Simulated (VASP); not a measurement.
# Mg2NCl in VASP: a series of runs, part 2 of 2

VASP 6.6.1. The steps go on from the part before.

## 3. Single point, PBEsol (strain xx of -0.005, then relaxed in part)

INCAR reads:

```
ALGO     = Normal         # electronic algorithm
EDIFF    = 1E-6           # SCF threshold, eV
ENCUT    = 520            # plane-wave cutoff, eV
GGA      = PS             # functional
ISIF     = 2              # what is computed and relaxed
ISMEAR   = 0              # smearing method
LASPH    = T              # aspherical terms in the spheres
LCHARG   = T              # write CHGCAR
LELF     = T              # ELF
LREAL    = F              # projectors in reciprocal space
LVHAR    = T            
LWAVE    = F              # write WAVECAR
NBANDS   = 16             # bands
NELM     = 80             # most SCF steps
PREC     = Accurate       # precision mode
SIGMA    = 0.01           # smearing width, eV
```

KPOINTS reads:

```
k-points
0
Gamma
  9 9 9
```

POSCAR reads:

```
Mg2NCl
1.0
    1.6352790545      0.9488730034      5.9319322633
   -1.6352790545      0.9488730034      5.9319322633
    0.0000000000     -1.8977465011      5.9319321842
Mg N Cl
2 1 1
Direct
    0.2232156559      0.2232156559      0.2232842946
    0.7767843441      0.7767843441      0.7767157054
    0.5000000000      0.5000000000      0.5000000000
    1.0000000000      0.0000000000      0.0000000000
```

Potentials or basis: VASP PAW PBE potentials, release 64 (Mg, N, Cl).

Started as:

```console
> cat potpaw_PBE.64/Mg/POTCAR potpaw_PBE.64/N/POTCAR potpaw_PBE.64/Cl/POTCAR > POTCAR
> mpirun -np 1 vasp_std > vasp.out
```

OUTCAR:

```text
EDIFF = 1E-6
   ENCUT = 520
   GGA = PS
   ISIF = 2
   ISMEAR = 0
   LASPH = T
   LREAL = F
   NELM = 80
   PREC = Accurate

 ion  position               nearest neighbor table
   1  0.223  0.223  0.223-   3 2.14   3 2.14   3 2.15   4 2.72   4 2.72   4 2.73   2 2.76   2 2.76
                             2 2.77
   2  0.777  0.777  0.777-   3 2.14   3 2.14   3 2.15   4 2.72   4 2.72   4 2.73   1 2.76   1 2.76
                             1 2.77
   3  0.500  0.500  0.500-   1 2.14   1 2.14   2 2.14   2 2.14   1 2.15   2 2.15
   4  0.000  0.000  0.000-   2 2.72   2 2.72   1 2.72   1 2.72   2 2.73   1 2.73

  LATTYP: Found a base centered monoclinic cell.
 ALAT       =     5.6932390090
 B/A-ratio  =     0.5744635178
 C/A-ratio  =     1.0939471411
 COS(beta)  =    -0.3047069834

  Lattice vectors:

 A1 = (   1.6352790545,   2.8466195045,   0.0000000791)
 A2 = (  -1.6352790545,   2.8466195045,   0.0000000791)
 A3 = (   0.0000000000,  -1.8977465011,   5.9319321842)

Analysis of symmetry for initial positions (statically):
=====================================================================
 Subroutine PRICEL returns:
 Original cell was already a primitive cell.

 Routine SETGRP: Setting up the symmetry group for a
 base centered monoclinic supercell.

 Subroutine GETGRP returns: Found  4 space group operations
 (whereof  4 operations were pure point group operations)
 out of a pool of  4 trial point group operations.

The static configuration has the point symmetry C_2h.

Analysis of symmetry for dynamics (positions and initial velocities):
=====================================================================
 Subroutine PRICEL returns:
 Original cell was already a primitive cell.

 Routine SETGRP: Setting up the symmetry group for a
 base centered monoclinic supercell.

[... 120 lines left out ...]
   NUPDOWN=      -1.0000    fix difference up-down
   EMIN   =  10.00;   EMAX   =-10.00  energy-range for DOS
   EFERMI =   0.00;   METHOD = LEGACY
   ISMEAR =     0;   SIGMA  =   0.01  broadening in eV -4-tet -1-fermi 0-gaus
   EFERMI_NEDOS =   21; number of points for ismear=-14 and -15
   IALGO  =     38    algorithm
   IMIX   =      4    mixing-type and parameters
     AMIX     =   0.40;   BMIX     =  1.00
     AMIX_MAG =   1.60;   BMIX_MAG =  1.00
  volume/ion in A,a.u.               =      13.81        93.17
  Fermi-wavevector in a.u.,A,eV,Ry     =   1.083259  2.047063 15.965759  1.173450
  Thomas-Fermi vector in A             =   2.219321
   LORBIT       =      0    0 simple, 1 ext, 2 COOP (PROOUT), +10 PAW based schemes
   GGA     = PS    functional components
   LHFCALC =     F    Hartree Fock is set to
   AEXX    =    0.0000 exact exchange contribution
   IVDW    =     0    specifies the selected vdW correction
   LEPSILON=     F    determine dielectric tensor
   LRPA    =     F    only Hartree local field effects (RPA)
 non-spin polarized calculation
 Gauss-broadening in eV      SIGMA  =   0.01
  energy-cutoff  :      520.00
  volume of cell :       55.23
 maximum number of plane-waves:      1508
   NGX = 23   NGY = 23   NGZ = 23

 number of electron      15.9999999 magnetization

 Free energy of the ion-electron system (eV)
  ---------------------------------------------------
  ext. energy  EPLUGINS =         0.00000000
  ---------------------------------------------------
  free energy    TOTEN  =       -18.95260509 eV

  energy without entropy =      -18.95260509  energy(sigma->0) =      -18.95260509

 E-fermi :   4.4315     XC(G=0): -10.2675

 val. band max:        4.3104540316   @ k =   0.0000   0.0000   0.0000
 cond. band min:       6.6407959350   @ k =   0.0000   0.0000   0.0000
 fundamental gap:      2.3303419034
 Fermi energy:         4.4315093163

 k-point     1 :       0.0000    0.0000    0.0000
  band No.  band energies     occupation
      1     -12.4555      2.00000
      2      -8.5210      2.00000
      3      -2.2726      2.00000
      4       1.8557      2.00000
      5       1.8824      2.00000
      6       3.2300      2.00000
[... 433 lines left out ...]
      3      -2.1146      2.00000
      4      -1.0870      2.00000
      5       1.0359      2.00000
      6       1.1959      2.00000
[... 8 lines left out ...]
     15      14.3975      0.00000
     16      16.4414      0.00000

 [... further k-points ...]
[... 5 lines left out ...]
  --------------------------------------------------------------------------------------
  -------------------------------------------------------------------------------------
  Total        0.3168170      0.0161892     -0.0565456      0.0000000     -0.0177618      0.0000000
  in kB        9.1911872      0.4696645     -1.6404464      0.0000000     -0.5152881      0.0000000
  external PRESSURE =       2.6734684 kB  Pullay stress =       0.0000000 kB

 VOLUME and BASIS-vectors are now :
 -----------------------------------------------------------------------------
  energy-cutoff  :      520.00
  volume of cell :       55.23
      direct lattice vectors                 reciprocal lattice vectors
     1.635279054  0.948873003  5.931932263     0.305758212  0.175646937  0.056193050
    -1.635279054  0.948873003  5.931932263    -0.305758212  0.175646937  0.056193050
     0.000000000 -1.897746501  5.931932184     0.000000000 -0.351293878  0.056193035

 POSITION                                       TOTAL-FORCE (eV/Angst)
 -----------------------------------------------------------------------------------
      0.00000     -0.00013      3.97271         0.000000     -0.001294     -0.045738
      0.00000      0.00013     13.82309         0.000000      0.001294      0.045738
      0.00000     -0.00000      8.89790        -0.000000     -0.000000     -0.000000
      0.00000      0.00000      0.00000         0.000000     -0.000000      0.000000
 -----------------------------------------------------------------------------------
    total drift:                                0.000000      0.000000     -0.000000

  FREE ENERGIE OF THE ION-ELECTRON SYSTEM (eV)
  ---------------------------------------------------
  free  energy   TOTEN  =       -18.9526050887 eV

  energy  without entropy=      -18.9526050887  energy(sigma->0) =      -18.95260509
```

stdout:

```text
POSCAR found type information on POSCAR MgN Cl
 POSCAR found :  3 types and       4 ions
 scaLAPACK will be used
 -----------------------------------------------------------------------------
|                                                                             |
|                                                                             |
|     You enforced a specific xc type in the INCAR file but a different       |
|     I HOPE YOU KNOW WHAT YOU ARE DOING!                                     |
|                                                                             |
 -----------------------------------------------------------------------------

 LDA part: xc-table for (Slater+PW92), standard interpolation
 POSCAR, INCAR and KPOINTS ok, starting setup
 FFT: planning ... GRIDC
 FFT: planning ... GRID_SOFT
 FFT: planning ... GRID
 WAVECAR not read
 entering main loop
```

It took 9 min on 1 thread of Intel Xeon Platinum 8375C at 2.90GHz (Ice Lake), shared host; peak memory 0.45 GiB.

Results:

```
Free energy            : -18.9526 eV
Pressure               : 0.3 GPa
Largest force          : 0.046 eV/Å
Band gap on the k mesh : 2.33 eV, direct
```

Forces on the atoms (eV/Å):
```
Mg   0.000 -0.001 -0.046
Mg   0.000  0.001  0.046
N    0.000  0.000  0.000
Cl   0.000  0.000  0.000
```

Caveat: the cell differs from its parent crystal (strain xx of -0.005, then relaxed in part); the PAW data sets were made with another functional, which shifts forces and pressure a little.
